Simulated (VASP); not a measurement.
# SnSe: the band gap up a ladder of functionals, part 7 of 7

Which functional reproduces the measured band gap of SnSe, and what does it cost? LASPH is on for some levels and off for others; the table marks which. The start is a cell from a database of measured crystal structures.

VASP 6.6.1, plane waves and PAW; the level of theory is named at each step.

So far, least gap on mesh and path (eV): step 2 (bands, level LDA, k 2×4×3) 0.478; step 9 (bands, level HSE06, k 2×4×3) 1.04; step 10 (bands, level HSEsol, k 2×4×3) 0.989; step 11 (bands, level r2SCANh, k 2×4×3) 1.25; step 12 (bands, level PBE + SOC) 0.539.

The database entry behind the starting cell differs from later determinations by our own check (a about 1 % short), so it need not match the best structure at ambient conditions.

### 13. Bands with TB-mBJ + SOC (continued)

Level of this step: TB-mBJ, spin-orbit coupling; plane waves and PAW (Sn_d, Se) (VASP).

Numbers of over 12 decimals in the logs are rounded to 6 here.

Parts of OUTCAR (step 13):

```text
  Total     -317.1281011   -316.2947243   -316.1680287      0.0000000      0.0000000      0.0000000
  in kB    -2404.9191230  -2398.5992674  -2397.6384805      0.0000000      0.0000000      0.0000000
  external PRESSURE =   -2400.3856237 kB  Pullay stress =       0.0000000 kB

 POSITION                                       TOTAL-FORCE (eV/Angst)
 -----------------------------------------------------------------------------------
      1.34962      1.04650      0.43857        -2.207552      0.000000     -1.449479
      4.33538      3.13950      2.65807         2.207552      0.000000     -1.449479
      7.03462      1.04650      1.78093        -2.207552      0.000000      1.449479
     10.02038      3.13950      4.00043         2.207552      0.000000      1.449479
      9.72703      1.04650      2.14315         0.114097      0.000000      0.021265
      7.32797      3.13950      4.36265        -0.114097     -0.000000      0.021265
      4.04203      1.04650      0.07635         0.114097      0.000000     -0.021265
      1.64297      3.13950      2.29585        -0.114097     -0.000000     -0.021265
 -----------------------------------------------------------------------------------
    total drift:                                0.000000      0.000000      0.000000

  FREE ENERGIE OF THE ION-ELECTRON SYSTEM (eV)
  ---------------------------------------------------
  free  energy   TOTEN  =      1673.0290796498 eV

  energy  without entropy=     1673.0290796498  energy(sigma->0) =     1673.02907965

 magnetization (y)
# of ion       s       p       d       tot
------------------------------------------
    1       -0.000  -0.000  -0.000  -0.000
    2        0.000   0.000   0.000   0.000
    3        0.000   0.000   0.000   0.000
    4       -0.000  -0.000  -0.000  -0.000
    5        0.000   0.000  -0.000   0.000
    6       -0.000  -0.000   0.000  -0.000
    7       -0.000  -0.000   0.000  -0.000
    8        0.000   0.000  -0.000   0.000
--------------------------------------------------
tot          0.000   0.000   0.000   0.000

[... 4 parts as in an earlier step ...]

[... 1 further part left out ...]
[key lines of the parts left out:]
E-fermi :   5.5304
```

The electronic bands at the labelled points (eV, zero at the valence-band top; v1 is the highest filled band, c1 the lowest empty one):

```
          point     v4     v3     v2     v1    c1    c2    c3    c4
              Γ  -0.72  -0.72  -0.53  -0.53  1.06  1.06  3.14  3.14
0.45 of the way  -0.72  -0.72  -0.28  -0.28  1.35  1.35  1.60  1.60
              X  -0.75  -0.75  -0.75  -0.75  1.35  1.35  1.35  1.35
0.55 of the way  -1.04  -1.04  -0.91  -0.91  1.71  1.71  1.87  1.87
              S  -1.46  -1.46  -1.46  -1.46  2.99  2.99  2.99  2.99
0.55 of the way  -0.88  -0.88  -0.73  -0.73  1.64  1.64  1.79  1.79
              Y  -0.17  -0.17  -0.17  -0.17  1.47  1.47  1.47  1.47
0.55 of the way  -0.58  -0.58  -0.30  -0.30  1.32  1.32  1.87  1.87
              Γ  -0.72  -0.72  -0.53  -0.53  1.06  1.06  3.14  3.14
0.55 of the way  -0.67  -0.67  -0.55  -0.55  1.90  1.90  2.99  2.99
              Z  -0.59  -0.59  -0.59  -0.59  2.84  2.84  2.84  2.84
0.55 of the way  -0.44  -0.44  -0.43  -0.43  1.71  1.71  1.71  1.71
              U  -0.92  -0.92  -0.92  -0.92  1.73  1.73  1.73  1.73
0.45 of the way  -1.41  -1.41  -1.36  -1.36  2.44  2.44  2.50  2.50
              R  -1.51  -1.51  -1.51  -1.51  2.77  2.77  2.77  2.77
0.45 of the way  -1.20  -1.20  -1.20  -1.20  2.63  2.63  2.63  2.63
              T  -0.17  -0.17  -0.17  -0.17  1.46  1.46  1.46  1.46
0.55 of the way  -0.67  -0.67  -0.67  -0.67  2.27  2.27  2.27  2.27
              Z  -0.59  -0.59  -0.59  -0.59  2.84  2.84  2.84  2.84
      jump to Y  -0.17  -0.17  -0.17  -0.17  1.47  1.47  1.47  1.47
0.55 of the way  -0.16  -0.16  -0.16  -0.16  1.43  1.43  1.43  1.43
              T  -0.17  -0.17  -0.17  -0.17  1.46  1.46  1.46  1.46
      jump to U  -0.92  -0.92  -0.92  -0.92  1.73  1.73  1.73  1.73
0.45 of the way  -0.83  -0.83  -0.83  -0.83  1.51  1.51  1.51  1.51
              X  -0.75  -0.75  -0.75  -0.75  1.35  1.35  1.35  1.35
      jump to S  -1.46  -1.46  -1.46  -1.46  2.99  2.99  2.99  2.99
```

Of the projections kept (Sn, Se), the largest for each band there; the rest of the weight can lie on other orbitals:

```
point       v4       v3       v2       v1       c1       c2       c3       c4
    Γ  Se 0.74  Se 0.74  Se 0.70  Se 0.70  Sn 0.85  Sn 0.85  Sn 0.70  Sn 0.70
    X  Se 0.52  Se 0.52  Se 0.52  Se 0.52  Sn 0.70  Sn 0.70  Sn 0.70  Sn 0.70
    S  Se 0.67  Se 0.67  Se 0.67  Se 0.67  Sn 0.62  Sn 0.62  Sn 0.62  Sn 0.62
    Y  Sn 0.53  Sn 0.53  Sn 0.53  Sn 0.53  Sn 0.73  Sn 0.73  Sn 0.73  Sn 0.73
    Γ  Se 0.74  Se 0.74  Se 0.70  Se 0.70  Sn 0.85  Sn 0.85  Sn 0.70  Sn 0.70
    Z  Se 0.73  Se 0.73  Se 0.73  Se 0.73  Sn 0.62  Sn 0.62  Sn 0.62  Sn 0.62
```

The gap is 0.92 eV, indirect. Against TB-mBJ that is -0.02 eV, on another mesh; this run took 5.6 times the core time. The gap lies +0.09 eV from the measured 0.83 eV.

### 14. The ladder as a table

This step: ladder of functionals on one cell; plane waves and PAW (VASP 6.6.1).

No new run; the numbers come from the runs before.

A gap of 0 means none; cost is the wall time of each run, as given at its step, times its ranks, without the set-up around it; LASPH differs between rows, which moves results and costs too. Results by level, by row:

```
       level  gap (eV)  least direct gap (eV)  pressure (GPa)  cost (core minutes)  LASPH
         LDA     0.478                  0.628           -1.67                  6.4    off
      PBEsol     0.487                  0.623           -0.34                 6.13    off
         PBE     0.548                  0.675            2.64                 6.27    off
      r2SCAN      0.84                  0.959            1.54                 18.4     on
      TB-mBJ     0.938                  1.006               -                 8.93     on
         LAK     1.095                  1.213            5.46                 19.7     on
       HSE06     1.035                   1.09               -                  202     on
      HSEsol     0.989                   1.05               -                  203     on
     r2SCANh     1.249                    1.3               -                  183     on
   PBE + SOC     0.539                  0.653            2.67                 31.5     on
TB-mBJ + SOC     0.923                  0.983               -                 49.6     on
```

### 15. What came out

```yaml
gap_lda: 0.478 eV
gap_pbesol: 0.487 eV
gap_pbe: 0.548 eV
gap_r2scan: 0.840 eV
gap_tb_mbj: 0.938 eV
gap_lak: 1.09 eV
gap_hse06: 1.04 eV
gap_hsesol: 0.989 eV
gap_r2scanh: 1.25 eV
gap_pbe_soc: 0.539 eV
gap_tb_mbj_soc: 0.923 eV
```

What this shows: For SnSe, without spin-orbit coupling, the functional decides between a gap of 0.478 eV (LDA) and 1.25 eV (r2SCANh), while across these levels the cost spans a factor of 33. The cheapest level with spin-orbit coupling whose gap lies within 0.15 eV of experiment (a bound picked here) is TB-mBJ + SOC, at 50 core minutes. HSE06 moves the gap by +0.49 eV from PBE, at about 32 times the core time, though on fewer points of the path. On r2SCAN the gap grows with the share of exact exchange: 0.84 eV at none, 1.25 eV at 0.10. Spin-orbit coupling changes the PBE gap by -0.01 eV (the two runs use different meshes). Adding the spin-orbit shift of PBE (-0.01 eV) to levels run without it gives estimates of 1.03 eV for HSE06, 0.98 eV for HSEsol and 1.24 eV for r2SCANh; the shift need not carry over unchanged. TB-mBJ lands -0.10 eV from HSE06 at 4.4 % of its cost. All levels use one geometry, and one mesh but for spin-orbit runs, kept coarse to afford the hybrids, so no gap here is fully converged. Costs come from a shared host, and the hybrids use PRECFOCK = Fast. These are single-particle gaps of a static lattice, without excitons or temperature. LASPH is on for some levels and off for others, so differences between them are not the functional's alone. The spin-orbit shifts include the switch to LASPH.

Computed beside measured:

| quantity | measured | PBE + spin-orbit | TB-mBJ + spin-orbit | HSE06 plus the spin-orbit shift of PBE | HSEsol plus the spin-orbit shift of PBE | r2SCANh plus the spin-orbit shift of PBE |
| --- | --- | --- | --- | --- | --- | --- |
| band gap (least gap) (eV) | 0.83 | 0.54 (-0.29 eV) | 0.92 (+0.09 eV) | 1.03 (+0.20 eV) | 0.98 (+0.15 eV) | 1.24 (+0.41 eV) |

Measured values from pmc:9284162 (2022).

**Verdict.** For the band gap, of the levels listed nearest comes TB-mBJ + spin-orbit (+0.09 eV, good agreement) and farthest r2SCANh plus the spin-orbit shift of PBE (+0.41 eV, a clear miss). An optical gap can lie under the band gap by the exciton's binding. Zero-point and thermal motion shift the measured gap. No cell relaxation is part of this session.

Measured cost of this study's runs, whether or not they are used above (VASP, SnSe, 8 atoms, cutoff 400 eV), all on 8 MPI ranks of Intel Xeon 6975P-C (Granite Rapids), shared host:

| run | level | k-mesh | wall time |
| --- | --- | --- | --- |
| SCF and bands | LDA | 2×4×3 | 48 s |
| SCF and bands | PBEsol | 2×4×3 | 46 s |
| SCF and bands | PBE | 2×4×3 | 47 s |
| SCF and bands | r2SCAN | 2×4×3 | 2.3 min |
| SCF and bands | TB-mBJ | 2×4×3 | 67 s |
| SCF and bands | – | 2×4×3 | 2.5 min |
| SCF | PBE | 2×4×3 | 5.4 s |
| SCF and bands | HSE06 | 2×4×3 | 25 min |
| SCF and bands | HSEsol | 2×4×3 | 25 min |
| SCF and bands | r2SCANh | 2×4×3 | 23 min |
| SCF and bands | PBE, spin-orbit | 2×4×4 | 3.9 min |
| SCF and bands | TB-mBJ, spin-orbit | 2×4×4 | 6.2 min |

[Lines on the potential files, build, host, timing and source positions are cut from VASP's logs without a mark.]

[Logs are printed without paths, hosts, clocks, repeated set-up lines and the standing remarks that a program may print on its own settings, such as how far it seeks lower states.]

[Hosts, paths, dates, database ids (printed as entryN), source tags and the programs' standing remarks are cut or masked in the printed files.]

[A measured line is paired with the nearest computed mode of its activity, which favours agreement.]

[In band tables of VASP the shares of atoms and orbitals are scaled to a sum of 1 inside the atoms' spheres.]
